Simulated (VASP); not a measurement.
# InPt3 (Pm-3m) in VASP: notebook

The runs below take InPt3 through electric field gradients, with PBEsol.

Everything below comes from runs of VASP 6.6.1. Logs are shortened: lines on timing, memory, paths and dates and some standing lists are left out, and cuts for length are marked.

### 1 The cell of the first run

It takes space group Pm-3m (No. 221, cubic). Conventional cell: a = 3.961 Å, b = 3.961 Å, c = 3.961 Å, α = 90.00°, β = 90.00°, γ = 90.00°. Within 3.7 Å of In (site symmetry m-3m) lie 12 Pt at 2.80 Å. Pt (site symmetry 4/mmm) has 4 In at 2.80 Å and 8 Pt at 2.80 Å within 3.7 Å.

### 2 Electric field gradients, PBEsol (15.54 Å³/atom)

Input file INCAR:

```
SYSTEM = InPt3
  PREC = Accurate
  ENCUT = 520
  EDIFF = 1E-8
  ISMEAR = -1
  SIGMA = 0.05
  LREAL = .FALSE.
  LASPH = .TRUE.
  NELM = 60
  ALGO = Normal
  ISIF = 2
  LWAVE = .FALSE.
  LCHARG = .FALSE.
  GGA = PS
  LEFG = .TRUE.
  NBANDS = 30
```

Input file KPOINTS:

```
regular mesh
0
G
  10 10 10
  0 0 0
```

Input file POSCAR:

```
InPt3
1.0
    3.9612340929      0.0000000000      0.0000000000
    0.0000000000      3.9612340929      0.0000000000
    0.0000000000      0.0000000000      3.9612340929
In Pt
1 3
Direct
    0.0000000000      0.0000000000      0.0000000000
    0.5000000000      0.5000000000      0.0000000000
    0.0000000000      0.5000000000      0.5000000000
    0.5000000000      0.0000000000      0.5000000000
```

Potentials or basis: VASP PAW PBE potentials, release 64 (In_d, Pt).

Launch:

```bash
$ cat potpaw_PBE.64/In_d/POTCAR potpaw_PBE.64/Pt/POTCAR > POTCAR
$ mpirun -np 1 vasp_std > vasp.out
```

OUTCAR:

```text
SYSTEM = InPt3
   PREC = Accurate
   ENCUT = 520
   EDIFF = 1E-8
   ISMEAR = -1
   LREAL = .FALSE.
   LASPH = .TRUE.
   NELM = 60
   ISIF = 2
   GGA = PS

 ion  position               nearest neighbor table
   1  0.000  0.000  0.000-   2 2.80   3 2.80   4 2.80   3 2.80   4 2.80   2 2.80   3 2.80   3 2.80
                             2 2.80   4 2.80   4 2.80   2 2.80
   2  0.500  0.500  0.000-   1 2.80   3 2.80   4 2.80   3 2.80   4 2.80   1 2.80   4 2.80   4 2.80
                             1 2.80   3 2.80   3 2.80   1 2.80
   3  0.000  0.500  0.500-   1 2.80   2 2.80   4 2.80   1 2.80   2 2.80   1 2.80   4 2.80   1 2.80
                             2 2.80   4 2.80   2 2.80   4 2.80
   4  0.500  0.000  0.500-   1 2.80   2 2.80   3 2.80   1 2.80   2 2.80   2 2.80   3 2.80   2 2.80
                             1 2.80   3 2.80   1 2.80   3 2.80

  LATTYP: Found a simple cubic cell.
 ALAT       =     3.9612340929

  Lattice vectors:

 A1 = (   3.9612340929,   0.0000000000,   0.0000000000)
 A2 = (   0.0000000000,   3.9612340929,   0.0000000000)
 A3 = (   0.0000000000,   0.0000000000,   3.9612340929)

Analysis of symmetry for initial positions (statically):
=====================================================================
 Subroutine PRICEL returns:
 Original cell was already a primitive cell.

 Routine SETGRP: Setting up the symmetry group for a
 simple cubic supercell.

 Subroutine GETGRP returns: Found 48 space group operations
 (whereof 48 operations were pure point group operations)
 out of a pool of 48 trial point group operations.

The static configuration has the point symmetry O_h .

Analysis of symmetry for dynamics (positions and initial velocities):
=====================================================================
 Subroutine PRICEL returns:
 Original cell was already a primitive cell.

 Routine SETGRP: Setting up the symmetry group for a
 simple cubic supercell.

 Subroutine GETGRP returns: Found 48 space group operations
 (whereof 48 operations were pure point group operations)
 out of a pool of 48 trial point group operations.

The dynamic configuration has the point symmetry O_h .

 Subroutine INISYM returns: Found 48 space group operations
 (whereof 48 operations are pure point group operations),
 and found     1 'primitive' translations

----------------------------------------------------------------------------------------

                                     Primitive cell

  volume of cell :      62.1572

  direct lattice vectors                    reciprocal lattice vectors
     3.961234093  0.000000000  0.000000000     0.252446580  0.000000000  0.000000000
     0.000000000  3.961234093  0.000000000     0.000000000  0.252446580  0.000000000
     0.000000000  0.000000000  3.961234093     0.000000000  0.000000000  0.252446580

  length of vectors
     3.961234093  3.961234093  3.961234093     0.252446580  0.252446580  0.252446580

  position of ions in fractional coordinates (direct lattice)
     0.000000000  0.000000000  0.000000000
     0.500000000  0.500000000  0.000000000
     0.000000000  0.500000000  0.500000000
     0.500000000  0.000000000  0.500000000

  ion indices of the primitive-cell ions
   primitive index   ion index
                 1           1
                 2           2
                 3           3
                 4           4

----------------------------------------------------------------------------------------

 KPOINTS: regular mesh

Automatic generation of k-mesh.
 Grid dimensions read from file:
 generate k-points for:   10   10   10

 Generating k-lattice:

[... 44 lines left out ...]
   number of dos      NEDOS =    301   number of ions     NIONS =      4
   total plane-waves  NPLWV =  27000
   dimension x,y,z NGX =    30 NGY =   30 NGZ =   30
   dimension x,y,z NGXF=    60 NGYF=   60 NGZF=   60
   ions per type =               1   3
   NGX,Y,Z   is equivalent  to a cutoff of  12.59, 12.59, 12.59 a.u.
   NGXF,Y,Z  is equivalent  to a cutoff of  25.18, 25.18, 25.18 a.u.
 SYSTEM =  InPt3
   PREC   = accura    normal or accurate (medium, high low for compatibility)
   ISTART =      0    job   : 0-new  1-cont  2-samecut
   ICHARG =      2    charge: 1-file 2-atom 10-const
   ISPIN  =      1    spin polarized calculation?
   LNONCOLLINEAR =      F non collinear calculations
   LSORBIT =      F    spin-orbit coupling
   LASPH  =      T    aspherical Exc in radial PAW
   ENCUT  =  520.0 eV  38.22 Ry    6.18 a.u.   7.37  7.37  7.37*2*pi/ulx,y,z
   NELM   =     60;   NELMIN=  2; NELMDL= -5     # of ELM steps
   EDIFF  = 0.1E-07   stopping-criterion for ELM
   LREAL  =      F    real-space projection
   EDIFFG = 0.1E-06   stopping-criterion for IOM
   NSW    =      0    number of steps for IOM
   IBRION =     -1    ionic relax: 0-MD 1-quasi-New 2-CG
   NFREE  =      0    steps in history (QN), initial steepest desc. (CG)
   ISIF   =      2    stress and relaxation
   ISYM   =      2    0-nonsym 1-usesym 2-fastsym
   POTIM  = 0.5000    time-step for ionic-motion
   TEBEG  =    0.0;   TEEND  =   0.0 temperature during run
   PSTRESS=    0.0 pullay stress
   NELECT =      43.0000    total number of electrons
   NUPDOWN=      -1.0000    fix difference up-down
   EMIN   =  10.00;   EMAX   =-10.00  energy-range for DOS
   EFERMI =   0.00;   METHOD = LEGACY
   ISMEAR =    -1;   SIGMA  =   0.05  broadening in eV -4-tet -1-fermi 0-gaus
   EFERMI_NEDOS =   21; number of points for ismear=-14 and -15
   IALGO  =     38    algorithm
   IMIX   =      4    mixing-type and parameters
     AMIX     =   0.40;   BMIX     =  1.00
     AMIX_MAG =   1.60;   BMIX_MAG =  1.00
  volume/ion in A,a.u.               =      15.54       104.86
  Fermi-wavevector in a.u.,A,eV,Ry     =   1.447884  2.736104 28.522824  2.096368
  Thomas-Fermi vector in A             =   2.565788
   LORBIT       =      0    0 simple, 1 ext, 2 COOP (PROOUT), +10 PAW based schemes
   GGA     = PS    functional components
   LHFCALC =     F    Hartree Fock is set to
   AEXX    =    0.0000 exact exchange contribution
   IVDW    =     0    specifies the selected vdW correction
   LEPSILON=     F    determine dielectric tensor
   LRPA    =     F    only Hartree local field effects (RPA)
 non-spin polarized calculation
  energy-cutoff  :      520.00
  volume of cell :       62.16
 maximum number of plane-waves:      1743
 NGX is ok and might be reduce to    30
   NGX = 15   NGY = 15   NGZ = 15

 number of electron      43.0000025 magnetization

 Free energy of the ion-electron system (eV)
  ---------------------------------------------------
  ext. energy  EPLUGINS =         0.00000000
  ---------------------------------------------------
  free energy    TOTEN  =       -25.35136443 eV

  energy without entropy =      -25.32903607  energy(sigma->0) =      -25.34020025

 E-fermi :  11.3708     XC(G=0): -13.3564

 val. band max:       11.3681363770   @ k =   0.2000   0.2000   0.0000
 cond. band min:      11.3784505120   @ k =   0.3000   0.2000   0.1000
 fundamental gap:      0.0103141350
 Fermi energy:        11.3707909933

 k-point     1 :       0.0000    0.0000    0.0000
  band No.  band energies     occupation
      1      -2.9695      2.00000
      2      -2.9695      2.00000
      3      -2.8985      2.00000
      4      -2.8985      2.00000
      5      -2.8985      2.00000
      6       0.5239      2.00000
[... 781 lines left out ...]
     29      21.4240      0.00000
     30      22.0736      0.00000

 [... further k-points ...]

------------------------ aborting loop because EDIFF is reached ----------------------------------------

  FORCE on cell =-STRESS in cart. coord.  units (eV):
  Direction    XX          YY          ZZ          XY          YZ          ZX
  --------------------------------------------------------------------------------------
  -------------------------------------------------------------------------------------
  Total        2.2189951      2.2189951      2.2189951      0.0000000     -0.0000000      0.0000000
  in kB       57.1972840     57.1972840     57.1972840      0.0000000     -0.0000000      0.0000000
  external PRESSURE =      57.1972840 kB  Pullay stress =       0.0000000 kB

 VOLUME and BASIS-vectors are now :
 -----------------------------------------------------------------------------
  energy-cutoff  :      520.00
  volume of cell :       62.16
      direct lattice vectors                 reciprocal lattice vectors
     3.961234093  0.000000000  0.000000000     0.252446580  0.000000000  0.000000000
     0.000000000  3.961234093  0.000000000     0.000000000  0.252446580  0.000000000
     0.000000000  0.000000000  3.961234093     0.000000000  0.000000000  0.252446580

 POSITION                                       TOTAL-FORCE (eV/Angst)
 -----------------------------------------------------------------------------------
      0.00000      0.00000      0.00000         0.000000      0.000000      0.000000
      1.98062      1.98062      0.00000         0.000000      0.000000      0.000000
      0.00000      1.98062      1.98062         0.000000      0.000000      0.000000
      1.98062      0.00000      1.98062         0.000000      0.000000      0.000000
 -----------------------------------------------------------------------------------
    total drift:                                0.000000      0.000000     -0.000000

  FREE ENERGIE OF THE ION-ELECTRON SYSTEM (eV)
  ---------------------------------------------------
  free  energy   TOTEN  =       -25.3513644333 eV

  energy  without entropy=      -25.3290360722  energy(sigma->0) =      -25.34020025

 Electric field gradients (V/A^2)
---------------------------------------------------------------------
 ion       V_xx      V_yy      V_zz      V_xy      V_xz      V_yz
---------------------------------------------------------------------
   1       0.000     0.000     0.000    -0.000     0.000    -0.000
   2      48.415    48.415   -96.830    -0.000     0.000     0.000
   3     -96.830    48.415    48.415     0.000    -0.000     0.000
   4      48.415   -96.830    48.415    -0.000    -0.000     0.000
---------------------------------------------------------------------

 Electric field gradients after diagonalization (V/A^2)
 (convention: |V_zz| > |V_xx| > |V_yy|)
----------------------------------------------------------------------
 ion       V_xx      V_yy      V_zz     asymmetry (V_yy - V_xx)/ V_zz
----------------------------------------------------------------------
   1       0.000     0.000     0.000      -0.235
   2      48.415    48.415   -96.830       0.000
   3      48.415    48.415   -96.830       0.000
   4      48.415    48.415   -96.830       0.000
----------------------------------------------------------------------

           NMR quadrupolar parameters

 Cq : quadrupolar parameter    Cq=e*Q*V_zz/h
 eta: asymmetry parameters     (V_yy - V_xx)/ V_zz
 Q  : nuclear electric quadrupole moment in mb (millibarn)
----------------------------------------------------------------------
 ion       Cq(MHz)       eta       Q (mb)
----------------------------------------------------------------------
   1       0.000      -0.235       1.000
   2      -0.234       0.000       1.000
   3      -0.234       0.000       1.000
   4      -0.234       0.000       1.000
----------------------------------------------------------------------
```

Run time: 3.2 min. Hardware: 1 thread of Intel Xeon 8259CL, shared host; peak memory 0.23 GiB.

What came out:

```
Free energy                             : -25.3514 eV
Pressure                                : 5.7 GPa
Band gap on the k mesh                  : zero (an odd number of electrons rules out a gap without spin polarisation)
Largest electric field gradient by atom : In +0.0; Pt -96.8 V/Å²
```

Electric field gradients, principal values (V/Å²):
| atom | least | middle | greatest (by size) |
| --- | --- | --- | --- |
| 1 In | 0.000 | 0.000 | 0.000 |
| 2 Pt | 48.415 | 48.415 | -96.830 |
| 3 Pt | 48.415 | 48.415 | -96.830 |
| 4 Pt | 48.415 | 48.415 | -96.830 |

Caveat: the cell stands under pressure; without QUAD_EFG the Cq values of the log hold for a quadrupole moment of 1 mb, not for the nuclei; the PAW data sets were made with another functional, which shifts forces and pressure a little; spin-orbit coupling is left out, which moves the levels of the heavy elements.

[end of part 1 of 2]
